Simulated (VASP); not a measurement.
# C (C2/m) in VASP: a series of runs, part 2 of 3

VASP 6.6.1.

### Step 4. Single point, PBE+D3(BJ) (O interstitial, charge +0, atoms relaxed at the host's cell)

The input, INCAR:

```
PREC     = Accurate       # precision mode
ENCUT    = 520            # plane-wave cutoff, eV
EDIFF    = 1E-6           # SCF threshold, eV
ISMEAR   = 0              # smearing method
SIGMA    = 0.01           # smearing width, eV
LREAL    = Auto         
LASPH    = True           # aspherical terms in the spheres
NELM     = 100            # most SCF steps
ALGO     = Normal         # electronic algorithm
ISIF     = 2              # what is computed and relaxed
LWAVE    = False          # write WAVECAR
LCHARG   = True           # write CHGCAR
GGA      = PE             # functional
IVDW     = 12             # dispersion correction
LELF     = True           # ELF
LVHAR    = True         
NBANDS   = 54             # bands
```

The input, KPOINTS:

```
Automatic mesh
0
Gamma
  3 3 2
  0 0 0.5
```

The input, POSCAR:

```
C18O
1.0
   -0.7330683218      3.6973851339     -3.3702827544
   -0.7330683218     -3.6973851339     -3.3702827544
   -5.6709571532      0.0000000000      3.4026574365
C O
18 1
Direct
    0.3684354565      0.7005835501      0.1135087873
    0.3827279539      0.3797792009      0.7737375487
    0.0328860910      0.0299715799      0.1184260952
    0.3949035111      0.0579716228      0.4382163078
    0.0676502150      0.7213875281      0.7669347570
    0.7035661230      0.3655499015      0.1134926234
    0.0608834992      0.3919702679      0.4382139302
    0.7244070941      0.0648031977      0.7669283790
    0.7208513051      0.7179262970      0.4395421450
    0.2671823661      0.5987922233      0.8858047947
    0.2824189916      0.2794954801      0.5505958500
    0.9266707412      0.9237496807      0.8789819783
    0.2781069908      0.9331049460      0.2228815207
    0.9552432904      0.6172529626      0.5478429991
    0.6018055357      0.2643234350      0.8857916871
    0.9360615913      0.2752113555      0.2228665437
    0.6202370893      0.9523755392      0.5478332176
    0.5894528472      0.5865120617      0.2261174854
    0.8156759743      0.8128502810      1.0275611275
```

Potentials or basis: VASP PAW PBE potentials, release 64 (C, O).

On the command line:

```
cat potpaw_PBE.64/C/POTCAR potpaw_PBE.64/O/POTCAR > POTCAR
mpirun -np 1 vasp_std > vasp.out
```

OUTCAR:

```text
PREC = Accurate
   ENCUT = 520
   EDIFF = 1E-6
   ISMEAR = 0
   LREAL = Auto
   LASPH = True
   NELM = 100
   ISIF = 2
   GGA = PE
   IVDW = 12
 IVDW          = 12

 ion  position               nearest neighbor table
   1  0.368  0.701  0.114-  13 1.40  18 1.43  10 1.44
   2  0.383  0.380  0.774-  11 1.41  15 1.43  10 1.43
   3  0.033  0.030  0.118-  19 1.42  16 1.45  13 1.45  12 1.52
   4  0.395  0.058  0.438-  13 1.40  17 1.41  11 1.43
[... 725 lines left out ...]
  -------------------------------------------------------------------------------------
  Total       6.03929     7.36841     7.02504     0.00213    -0.00020    -0.75359
  in kB      60.55852    73.88617    70.44302     0.02135    -0.00200    -7.55653
  external pressure =       68.30 kB  Pullay stress =        0.00 kB

 VOLUME and BASIS-vectors are now :
 -----------------------------------------------------------------------------
  energy-cutoff  :      520.00
  volume of cell :      159.78
      direct lattice vectors                 reciprocal lattice vectors
    -0.733068322  3.697385134 -3.370282754    -0.078739302  0.135230705 -0.131228963
    -0.733068322 -3.697385134 -3.370282754    -0.078739302 -0.135230705 -0.131228963
    -5.670957153  0.000000000  3.402657437    -0.155980269  0.000000000  0.033927181

 POSITION                                       TOTAL-FORCE (eV/Angst)
 -----------------------------------------------------------------------------------
     -1.42737     -1.22808     -3.21666        -0.004539      0.004934      0.008230
     -4.94680      0.01090      0.06290        -0.004362     -0.009902      0.002881
     -0.71767      0.01078      0.19112        -0.155708     -0.001305     -0.161037
     -2.81709      1.24577     -0.03522         0.003678      0.003277      0.001747
     -4.92767     -2.41712     -0.04966         0.002932      0.003067     -0.015684
     -1.42735      1.24978     -3.21705        -0.010923     -0.007085      0.009297
[... 11 lines left out ...]
     -2.14437      0.01087     -3.19393        -0.009738     -0.005765      0.014388
     -1.35012      0.01045     -5.39481         0.019343     -0.000669      0.379474
 -----------------------------------------------------------------------------------
    total drift:                                0.032133      0.035399      0.007738

  FREE ENERGIE OF THE ION-ELECTRON SYSTEM (eV)
  ---------------------------------------------------
  free  energy   TOTEN  =      -171.7195936651 eV

  energy  without entropy=     -171.7195936651  energy(sigma->0) =     -171.71959367
```

stdout:

```text
POSCAR found type information on POSCAR C O
 POSCAR found :  2 types and      19 ions
 scaLAPACK will be used
 LDA part: xc-table for (Slater+PW92), standard interpolation
 POSCAR, INCAR and KPOINTS ok, starting setup
 FFT: planning ... GRIDC
 FFT: planning ... GRID_SOFT
 FFT: planning ... GRID
 WAVECAR not read
 entering main loop
```

Wall time 51 s (1 thread of Intel Xeon 6975P-C (Granite Rapids), shared host); peak memory 0.27 GiB.

Results:

```
Free energy                : -171.7196 eV
Pressure                   : 6.8 GPa
Largest force              : 0.380 eV/Å
Band gap on the k mesh     : 0.30 eV, direct
Dispersion energy per atom : -0.154 eV
```

Forces on the atoms (eV/Å):
```
C   -0.005  0.005  0.008
C   -0.004 -0.010  0.003
C   -0.156 -0.001 -0.161
C    0.004  0.003  0.002
C    0.003  0.003 -0.016
C   -0.011 -0.007  0.009
C    0.001  0.006  0.001
C    0.008  0.003 -0.015
C   -0.001 -0.006 -0.009
C    0.010  0.003 -0.003
C    0.002 -0.006 -0.010
C    0.127  0.005 -0.186
C    0.007 -0.002 -0.005
C    0.005  0.004 -0.003
C   -0.001  0.001  0.005
C   -0.002 -0.002 -0.011
C    0.003  0.007 -0.005
C   -0.010 -0.006  0.014
O    0.019 -0.001  0.379
```

Caveat: the k mesh is coarse (spacing up to 0.50 Å⁻¹), so the values aren't converged.

### Step 5. Single point, PBE+D3(BJ) (the perfect crystal in a cell of 8 atoms)

The input, INCAR:

```
PREC = Accurate
ENCUT = 520
EDIFF = 1E-7
ISMEAR = 0
SIGMA = 0.01
LREAL = False
LASPH = True
NELM = 100
ALGO = Normal
ISIF = 2
LWAVE = False
LCHARG = True
GGA = PE
IVDW = 12
LELF = True
LVHAR = True
NBANDS = 26
```

The input, KPOINTS:

```
Automatic mesh
0
Gamma
  4 4 4
  0.5 0.5 0.5
```

The input, POSCAR:

```
C
1.0
    1.4016068366      2.4649234226     -3.3810743151
    1.4016068366     -2.4649234226     -3.3810743151
   -2.8677434801      0.0000000000     -3.3594911937
C
8
Direct
    0.9166287368      0.4166287368      0.6666284670
    0.4166287368      0.9166287368      0.6666284670
    0.9166287368      0.9166287368      0.1666284670
    0.4166287368      0.4166287368      0.1666284670
    0.0833712632      0.5833712632      0.3333715330
    0.5833712632      0.0833712632      0.3333715330
    0.0833712632      0.0833712632      0.8333715330
    0.5833712632      0.5833712632      0.8333715330
```

Potentials or basis: VASP PAW PBE potentials, release 64 (C).

On the command line:

```
cat potpaw_PBE.64/C/POTCAR > POTCAR
mpirun -np 1 vasp_std > vasp.out
```

Run time: 16 s. Hardware: 1 thread of Intel Xeon 6975P-C (Granite Rapids), shared host; peak memory 0.2 GiB.

It converged, with:

- Free energy: -74.9454 eV
- Pressure: 0.4 GPa
- Band gap on the k mesh: 1.80 eV
- Dispersion energy per atom: -0.155 eV

Stress tensor (GPa, compression positive):
```
 0.77  0.00 -0.01
 0.00  0.78  0.00
-0.01  0.00 -0.28
```

Levels at points of the mesh, in eV from the valence-band top:
| k point | band 14 | band 15 | band 16 | band 17 | band 18 | band 19 |
| --- | --- | --- | --- | --- | --- | --- |
| (0.12, 0.12, 0.12) | -1.80 | -1.80 | -1.80 | 2.32 | 2.32 | 2.33 |

A k mesh can miss the band edges.

(Continued in part 3 of 3.)
